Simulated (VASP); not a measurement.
# GdZn (Pm-3m) in VASP: notebook

Runs on GdZn. Level: LDA. Tasks: single point.

Program: VASP 6.6.1. These are calculated values, not measurements. Logs are shortened: lines on timing, memory, paths and dates and some standing lists are left out, and cuts for length are marked.

## Step 1: The cell of the first run

It takes space group Pm-3m (No. 221, cubic). Conventional cell: a = 3.666 Å, b = 3.666 Å, c = 3.666 Å, α = 90.00°, β = 90.00°, γ = 90.00°. Within 4.2 Å of Gd (site symmetry m-3m) lie 8 Zn at 3.17 Å and 6 Gd at 3.67 Å. Within 4.2 Å of Zn (site symmetry m-3m) lie 8 Gd at 3.17 Å and 6 Zn at 3.67 Å.

## Step 2: Single point, LDA, collinear spin, ferromagnetic start (24.63 Å³/atom)

Input file INCAR:

```
SYSTEM = GdZn
PREC = Accurate
ENCUT = 520
EDIFF = 1E-6
ISMEAR = -1
SIGMA = 0.05
LREAL = .FALSE.
LASPH = .TRUE.
NELM = 150
ALGO = Normal
ISIF = 2
LWAVE = .FALSE.
LCHARG = .FALSE.
ISPIN = 2
MAGMOM = 7 0
LORBIT = 11
LMAXMIX = 6
GGA = CA
NBANDS = 26
```

Input file KPOINTS:

```
regular mesh
0
G
  11 11 11
  0 0 0
```

Input file POSCAR:

```
GdZn
1.0
    3.6656107230      0.0000000000      0.0000000000
    0.0000000000      3.6656107230      0.0000000000
    0.0000000000      0.0000000000      3.6656107230
Gd Zn
1 1
Direct
    0.0000000000      0.0000000000      0.0000000000
    0.5000000000      0.5000000000      0.5000000000
```

Potentials or basis: VASP PAW PBE potentials, release 64 (Gd, Zn).

Launch:

```
cat potpaw_PBE.64/Gd/POTCAR potpaw_PBE.64/Zn/POTCAR > POTCAR
mpirun -np 1 vasp_std > vasp.out
```

OUTCAR:

```text
SYSTEM = GdZn
   PREC = Accurate
   ENCUT = 520
   EDIFF = 1E-6
   ISMEAR = -1
   LREAL = .FALSE.
   LASPH = .TRUE.
   NELM = 150
   ISIF = 2
   ISPIN = 2
   LORBIT = 11
   GGA = CA

 ion  position               nearest neighbor table
   1  0.000  0.000  0.000-   2 3.17   2 3.17   2 3.17   2 3.17   2 3.17   2 3.17   2 3.17   2 3.17

   2  0.500  0.500  0.500-   1 3.17   1 3.17   1 3.17   1 3.17   1 3.17   1 3.17   1 3.17   1 3.17

  LATTYP: Found a simple cubic cell.
 ALAT       =     3.6656107230

  Lattice vectors:

 A1 = (   3.6656107230,   0.0000000000,   0.0000000000)
 A2 = (   0.0000000000,   3.6656107230,   0.0000000000)
 A3 = (   0.0000000000,   0.0000000000,   3.6656107230)

Analysis of symmetry for initial positions (statically):
=====================================================================
 Subroutine PRICEL returns:
 Original cell was already a primitive cell.

 Routine SETGRP: Setting up the symmetry group for a
 simple cubic supercell.

 Subroutine GETGRP returns: Found 48 space group operations
 (whereof 48 operations were pure point group operations)
 out of a pool of 48 trial point group operations.

The static configuration has the point symmetry O_h .

Analysis of symmetry for dynamics (positions and initial velocities):
=====================================================================
 Subroutine PRICEL returns:
 Original cell was already a primitive cell.

 Routine SETGRP: Setting up the symmetry group for a
 simple cubic supercell.

 Subroutine GETGRP returns: Found 48 space group operations
 (whereof 48 operations were pure point group operations)
 out of a pool of 48 trial point group operations.

The dynamic configuration has the point symmetry O_h .

Analysis of structural, dynamic, and magnetic symmetry:
=====================================================================
 Subroutine PRICEL returns:
 Original cell was already a primitive cell.

 Routine SETGRP: Setting up the symmetry group for a
 simple cubic supercell.

 Subroutine GETGRP returns: Found 48 space group operations
 (whereof 48 operations were pure point group operations)
 out of a pool of 48 trial point group operations.

The overall configuration has the point symmetry O_h .

 Subroutine INISYM returns: Found 48 space group operations
 (whereof 48 operations are pure point group operations),
 and found     1 'primitive' translations

----------------------------------------------------------------------------------------

                                     Primitive cell

  volume of cell :      49.2537

  direct lattice vectors                    reciprocal lattice vectors
     3.665610723  0.000000000  0.000000000     0.272805837  0.000000000  0.000000000
     0.000000000  3.665610723  0.000000000     0.000000000  0.272805837  0.000000000
     0.000000000  0.000000000  3.665610723     0.000000000  0.000000000  0.272805837

  length of vectors
     3.665610723  3.665610723  3.665610723     0.272805837  0.272805837  0.272805837

  position of ions in fractional coordinates (direct lattice)
     0.000000000  0.000000000  0.000000000
     0.500000000  0.500000000  0.500000000

  ion indices of the primitive-cell ions
   primitive index   ion index
                 1           1
                 2           2

----------------------------------------------------------------------------------------

 KPOINTS: regular mesh

Automatic generation of k-mesh.
 Grid dimensions read from file:
 generate k-points for:   11   11   11

 Generating k-lattice:

  Cartesian coordinates                     Fractional coordinates (reciprocal lattice)
     0.024800531  0.000000000  0.000000000     0.090909091  0.000000000  0.000000000
     0.000000000  0.024800531  0.000000000     0.000000000  0.090909091  0.000000000
     0.000000000  0.000000000  0.024800531     0.000000000  0.000000000  0.090909091

  Length of vectors
     0.024800531  0.024800531  0.024800531

  Shift w.r.t. Gamma in fractional coordinates (k-lattice)
     0.000000000  0.000000000  0.000000000

 Subroutine IBZKPT returns following result:
 ===========================================

 Found     56 irreducible k-points:

 Following reciprocal coordinates:
            Coordinates               Weight
  0.000000  0.000000  0.000000      1.000000
  0.090909  0.000000  0.000000      6.000000
  0.181818  0.000000  0.000000      6.000000
  0.272727  0.000000  0.000000      6.000000
  0.363636  0.000000  0.000000      6.000000
  0.454545  0.000000  0.000000      6.000000
[... 16 lines left out ...]
  0.181818  0.090909  0.090909     24.000000
  0.272727  0.090909  0.090909     24.000000
 [... further k-points ...]
   k-points           NKPTS =     56   k-points in BZ     NKDIM =     56   number of bands    NBANDS=     26
   number of dos      NEDOS =    301   number of ions     NIONS =      2
   total plane-waves  NPLWV =  21952
   dimension x,y,z NGX =    28 NGY =   28 NGZ =   28
   dimension x,y,z NGXF=    56 NGYF=   56 NGZF=   56
   ions per type =               1   1
   NGX,Y,Z   is equivalent  to a cutoff of  12.70, 12.70, 12.70 a.u.
   NGXF,Y,Z  is equivalent  to a cutoff of  25.40, 25.40, 25.40 a.u.
 SYSTEM =  GdZn
   PREC   = accura    normal or accurate (medium, high low for compatibility)
   ISTART =      0    job   : 0-new  1-cont  2-samecut
   ICHARG =      2    charge: 1-file 2-atom 10-const
   ISPIN  =      2    spin polarized calculation?
   LNONCOLLINEAR =      F non collinear calculations
   LSORBIT =      F    spin-orbit coupling
   LASPH  =      T    aspherical Exc in radial PAW
   ENCUT  =  520.0 eV  38.22 Ry    6.18 a.u.   6.82  6.82  6.82*2*pi/ulx,y,z
   NELM   =    150;   NELMIN=  2; NELMDL= -5     # of ELM steps
   EDIFF  = 0.1E-05   stopping-criterion for ELM
   LREAL  =      F    real-space projection
   EDIFFG = 0.1E-04   stopping-criterion for IOM
   NSW    =      0    number of steps for IOM
   IBRION =     -1    ionic relax: 0-MD 1-quasi-New 2-CG
   NFREE  =      0    steps in history (QN), initial steepest desc. (CG)
   ISIF   =      2    stress and relaxation
   ISYM   =      2    0-nonsym 1-usesym 2-fastsym
   POTIM  = 0.5000    time-step for ionic-motion
   TEBEG  =    0.0;   TEEND  =   0.0 temperature during run
   PSTRESS=    0.0 pullay stress
   NELECT =      30.0000    total number of electrons
   NUPDOWN=      -1.0000    fix difference up-down
   EMIN   =  10.00;   EMAX   =-10.00  energy-range for DOS
   EFERMI =   0.00;   METHOD = LEGACY
   ISMEAR =    -1;   SIGMA  =   0.05  broadening in eV -4-tet -1-fermi 0-gaus
   EFERMI_NEDOS =   21; number of points for ismear=-14 and -15
   IALGO  =     38    algorithm
   IMIX   =      4    mixing-type and parameters
     AMIX     =   0.40;   BMIX     =  1.00
     AMIX_MAG =   1.60;   BMIX_MAG =  1.00
  volume/ion in A,a.u.               =      24.63       166.19
  Fermi-wavevector in a.u.,A,eV,Ry     =   1.387721  2.622413 26.201695  1.925770
  Thomas-Fermi vector in A             =   2.511915
   LORBIT       =     11    0 simple, 1 ext, 2 COOP (PROOUT), +10 PAW based schemes
   GGA     = CA    functional components
   LHFCALC =     F    Hartree Fock is set to
   AEXX    =    0.0000 exact exchange contribution
   IVDW    =     0    specifies the selected vdW correction
   LEPSILON=     F    determine dielectric tensor
   LRPA    =     F    only Hartree local field effects (RPA)
 spin polarized calculation
  energy-cutoff  :      520.00
  volume of cell :       49.25
 maximum number of plane-waves:      1357
 NGX is ok and might be reduce to    28
   NGX = 13   NGY = 13   NGZ = 13

 number of electron      30.0000001 magnetization       7.2773708

 Free energy of the ion-electron system (eV)
  ---------------------------------------------------
  ext. energy  EPLUGINS =         0.00000000
  ---------------------------------------------------
  free energy    TOTEN  =       -14.11677401 eV

  energy without entropy =      -14.09432773  energy(sigma->0) =      -14.10555087

 E-fermi :   2.4052     XC(G=0): -10.6939

 val. band max:        2.4042820500   @ k =   0.3636   0.1818   0.1818
 cond. band min:       2.4065537204   @ k =   0.3636   0.2727   0.0909
 fundamental gap:      0.0022716703
 Fermi energy:         2.4052419969

 spin component 1

 k-point     1 :       0.0000    0.0000    0.0000
  band No.  band energies     occupation
      1     -42.3614      1.00000
      2     -19.8046      1.00000
      3     -19.8046      1.00000
      4     -19.8046      1.00000
      5      -4.6786      1.00000
      6      -4.6786      1.00000
[... 18 lines left out ...]
     25       7.0121      0.00000
     26      10.1259      0.00000

 k-point     2 :       0.0909    0.0000    0.0000
  band No.  band energies     occupation
      1     -42.3600      1.00000
      2     -19.8337      1.00000
      3     -19.8022      1.00000
      4     -19.8022      1.00000
      5      -4.6749      1.00000
      6      -4.6650      1.00000
[... 18 lines left out ...]
     25       7.7865      0.00000
     26      10.6797      0.00000

 k-point     3 :       0.1818    0.0000    0.0000
  band No.  band energies     occupation
      1     -42.3562      1.00000
      2     -19.9107      1.00000
      3     -19.7957      1.00000
      4     -19.7957      1.00000
      5      -4.6651      1.00000
      6      -4.6298      1.00000
[... 572 lines left out ...]
 k-point    23 :       0.1818    0.0909    0.0909
  band No.  band energies     occupation
      1     -42.3533      1.00000
      2     -19.9050      1.00000
      3     -19.8231      1.00000
      4     -19.8199      1.00000
      5      -4.6450      1.00000
      6      -4.6179      1.00000
[... 18 lines left out ...]
     25       8.8025      0.00000
     26      12.7539      0.00000

 k-point    24 :       0.2727    0.0909    0.0909
  band No.  band energies     occupation
      1     -42.3483      1.00000
      2     -20.0027      1.00000
      3     -19.8139      1.00000
      4     -19.8111      1.00000
      5      -4.6344      1.00000
      6      -4.5751      1.00000
[... 18 lines left out ...]
     25       9.8359      0.00000
     26      11.8825      0.00000

 [... further k-points ...]

 spin component 2

 k-point     1 :       0.0000    0.0000    0.0000
  band No.  band energies     occupation
      1     -39.4909      1.00000
      2     -17.6492      1.00000
      3     -17.6492      1.00000
      4     -17.6492      1.00000
      5      -4.6558      1.00000
      6      -4.6558      1.00000
[... 18 lines left out ...]
     25       7.5207      0.00000
     26      10.6740      0.00000

 k-point     2 :       0.0909    0.0000    0.0000
  band No.  band energies     occupation
      1     -39.4891      1.00000
      2     -17.6859      1.00000
      3     -17.6462      1.00000
      4     -17.6462      1.00000
      5      -4.6523      1.00000
      6      -4.6423      1.00000
[... 18 lines left out ...]
     25       8.4685      0.00000
     26      11.2134      0.00000

 k-point     3 :       0.1818    0.0000    0.0000
  band No.  band energies     occupation
      1     -39.4843      1.00000
      2     -17.7828      1.00000
      3     -17.6379      1.00000
      4     -17.6379      1.00000
      5      -4.6426      1.00000
      6      -4.6070      1.00000
[... 572 lines left out ...]
 k-point    23 :       0.1818    0.0909    0.0909
  band No.  band energies     occupation
      1     -39.4807      1.00000
      2     -17.7754      1.00000
      3     -17.6726      1.00000
      4     -17.6677      1.00000
      5      -4.6229      1.00000
      6      -4.5959      1.00000
[... 18 lines left out ...]
     25       9.5024      0.00000
     26      13.1816      0.00000

 k-point    24 :       0.2727    0.0909    0.0909
  band No.  band energies     occupation
      1     -39.4744      1.00000
      2     -17.8971      1.00000
      3     -17.6607      1.00000
      4     -17.6565      1.00000
      5      -4.6127      1.00000
      6      -4.5532      1.00000
[... 18 lines left out ...]
     25      10.5315      0.00000
     26      12.2819      0.00000

 [... further k-points ...]
[... 5 lines left out ...]
  --------------------------------------------------------------------------------------
  -------------------------------------------------------------------------------------
  Total       -2.1725774     -2.1725774     -2.1725774      0.0000000      0.0000000      0.0000000
  in kB      -70.6719077    -70.6719077    -70.6719077      0.0000000      0.0000000      0.0000000
  external PRESSURE =     -70.6719077 kB  Pullay stress =       0.0000000 kB

 VOLUME and BASIS-vectors are now :
 -----------------------------------------------------------------------------
  energy-cutoff  :      520.00
  volume of cell :       49.25
      direct lattice vectors                 reciprocal lattice vectors
     3.665610723  0.000000000  0.000000000     0.272805837  0.000000000  0.000000000
     0.000000000  3.665610723  0.000000000     0.000000000  0.272805837  0.000000000
     0.000000000  0.000000000  3.665610723     0.000000000  0.000000000  0.272805837

 POSITION                                       TOTAL-FORCE (eV/Angst)
 -----------------------------------------------------------------------------------
      0.00000      0.00000      0.00000         0.000000      0.000000      0.000000
      1.83281      1.83281      1.83281         0.000000      0.000000      0.000000
 -----------------------------------------------------------------------------------
    total drift:                                0.000000      0.000000      0.000000

  FREE ENERGIE OF THE ION-ELECTRON SYSTEM (eV)
  ---------------------------------------------------
  free  energy   TOTEN  =       -14.1167740076 eV

  energy  without entropy=      -14.0943277318  energy(sigma->0) =      -14.10555087

 total charge

# of ion       s       p       d       f       tot
--------------------------------------------------
    1        2.045   5.553   0.511   7.062  15.172
    2        0.694   0.378   9.697   0.000  10.769
--------------------------------------------------
tot          2.739   5.931  10.208   7.062  25.940

 magnetization (x)

# of ion       s       p       d       f       tot
--------------------------------------------------
    1        0.002  -0.048   0.158   6.723   6.835
    2       -0.017   0.017   0.008   0.000   0.008
--------------------------------------------------
tot         -0.015  -0.031   0.166   6.723   6.843
```

Wall time 84 s (1 thread of Intel Xeon 6975P-C (Granite Rapids), shared host); peak memory 0.25 GiB.

What came out:

| Property | Result |
| --- | --- |
| Free energy | -14.1168 eV |
| Pressure | -7.1 GPa |
| Net moment | 7.28 μB per cell |
| Site moments | Gd +6.83; Zn +0.01 μB |
| Valence electrons inside the program's atomic spheres | Gd 15.17; Zn 10.77 |

Caveat: the cell stands under tension; the PAW data sets were made with another functional, which shifts forces and pressure a little; spin-orbit coupling is left out, which moves the levels of the heavy elements; semilocal functionals describe open f shells poorly, which spoils levels, moments and volumes. The state reached can hang on the start; a lower one may exist.

## Step 3: Single point, LDA, collinear spin, ferromagnetic start (26.05 Å³/atom)

This run uses another cell than the first one, of 26.05 Å³/atom.

INCAR: that of step 2 with these lines changed.

```diff
@@ -12,3 +12,3 @@
 LWAVE = .FALSE.
-LCHARG = .FALSE.
+LCHARG = .TRUE.
 ISPIN = 2
@@ -18,2 +18,4 @@
 GGA = CA
+LELF = .TRUE.
+LVHAR = .TRUE.
 NBANDS = 26
```

KPOINTS is that of step 2.

Input file POSCAR:

```
GdZn
1.0
    3.7347894577      0.0000000000      0.0000000000
    0.0000000000      3.7347894577      0.0000000000
    0.0000000000      0.0000000000      3.7347894577
Gd Zn
1 1
Direct
    0.0000000000      0.0000000000      0.0000000000
    0.5000000000      0.5000000000      0.5000000000
```

Potentials or basis: VASP PAW PBE potentials, release 64 (Gd, Zn).

Launch:

```
cat potpaw_PBE.64/Gd/POTCAR potpaw_PBE.64/Zn/POTCAR > POTCAR
mpirun -np 1 vasp_std > vasp.out
```

It took 96 s on 1 thread of Intel Xeon 6975P-C (Granite Rapids), shared host; peak memory 0.25 GiB.

It converged, with:

```yaml
Free_energy: -13.9757 eV
Pressure: -8.8 GPa
Net_moment: 7.25 μB per cell
Site_moments: Gd +6.81; Zn +0.01 μB
Valence_electrons_inside_the_program's_atomic_spheres: Gd 15.15; Zn 10.74
```

Levels at points of the mesh, in eV from the Fermi level:
Spin up:
```
           k point  band 15  band 16  band 17  band 18  band 19  band 20  band 21  band 22  band 23  band 24
(0.00, 0.00, 0.00)    -4.40    -4.40    -4.37    -0.28    -0.28     3.84     3.84     3.84     4.39     4.39
```
Spin down:
```tsv
k point	band 8	band 9	band 10	band 11	band 12	band 13	band 14	band 15
(0.00, 0.00, 0.00)	-6.86	-6.86	-6.41	0.34	0.34	0.34	0.35	0.35
```

Caveat: the cell stands under tension; the PAW data sets were made with another functional, which shifts forces and pressure a little; spin-orbit coupling is left out, which moves the levels of the heavy elements; semilocal functionals describe open f shells poorly, which spoils levels, moments and volumes.

## Step 4: Single point, LDA, collinear spin, ferromagnetic start (26.05 Å³/atom)

This run uses another cell than the first one, of 26.05 Å³/atom.

Input file INCAR:

```
PREC = Accurate
ENCUT = 520
EDIFF = 1E-7
ISMEAR = -1
SIGMA = 0.05
LREAL = F
LASPH = T
NELM = 150
ALGO = Normal
ISIF = 2
LWAVE = F
LCHARG = F
ISPIN = 2
MAGMOM = 7 0
LORBIT = 11
LMAXMIX = 6
GGA = CA
NBANDS = 26
```

Input file KPOINTS:

```
regular mesh
0
Gamma
  11 11 11
```

POSCAR is that of step 3.

Launch:

```
cat potpaw_PBE.64/Gd/POTCAR potpaw_PBE.64/Zn/POTCAR > POTCAR
mpirun -np 1 vasp_std > vasp.out
```

Wall time 97 s (1 thread of Intel Xeon 6975P-C (Granite Rapids), shared host); peak memory 0.25 GiB.

It converged, with:

| Quantity | Value |
| --- | --- |
| Free energy | -13.9757 eV |
| Pressure | -8.8 GPa |
| Net moment | 7.25 μB per cell |
| Site moments | Gd +6.81; Zn +0.01 μB |
| Valence electrons inside the program's atomic spheres | Gd 15.15; Zn 10.74 |

Levels at points of the mesh, in eV from the Fermi level:
Spin up:
```csv
k point,band 15,band 16,band 17,band 18,band 19,band 20,band 21,band 22,band 23,band 24
"(0.00, 0.00, 0.00)",-4.40,-4.40,-4.37,-0.28,-0.28,3.84,3.84,3.84,4.39,4.39
```
Spin down:
```
           k point  band 8  band 9  band 10  band 11  band 12  band 13  band 14  band 15
(0.00, 0.00, 0.00)   -6.86   -6.86    -6.41     0.34     0.34     0.34     0.35     0.35
```

Caveat: the cell stands under tension; the PAW data sets were made with another functional, which shifts forces and pressure a little; spin-orbit coupling is left out, which moves the levels of the heavy elements; semilocal functionals describe open f shells poorly, which spoils levels, moments and volumes. The state reached can hang on the start; a lower one may exist.

[end of part 1 of 2]
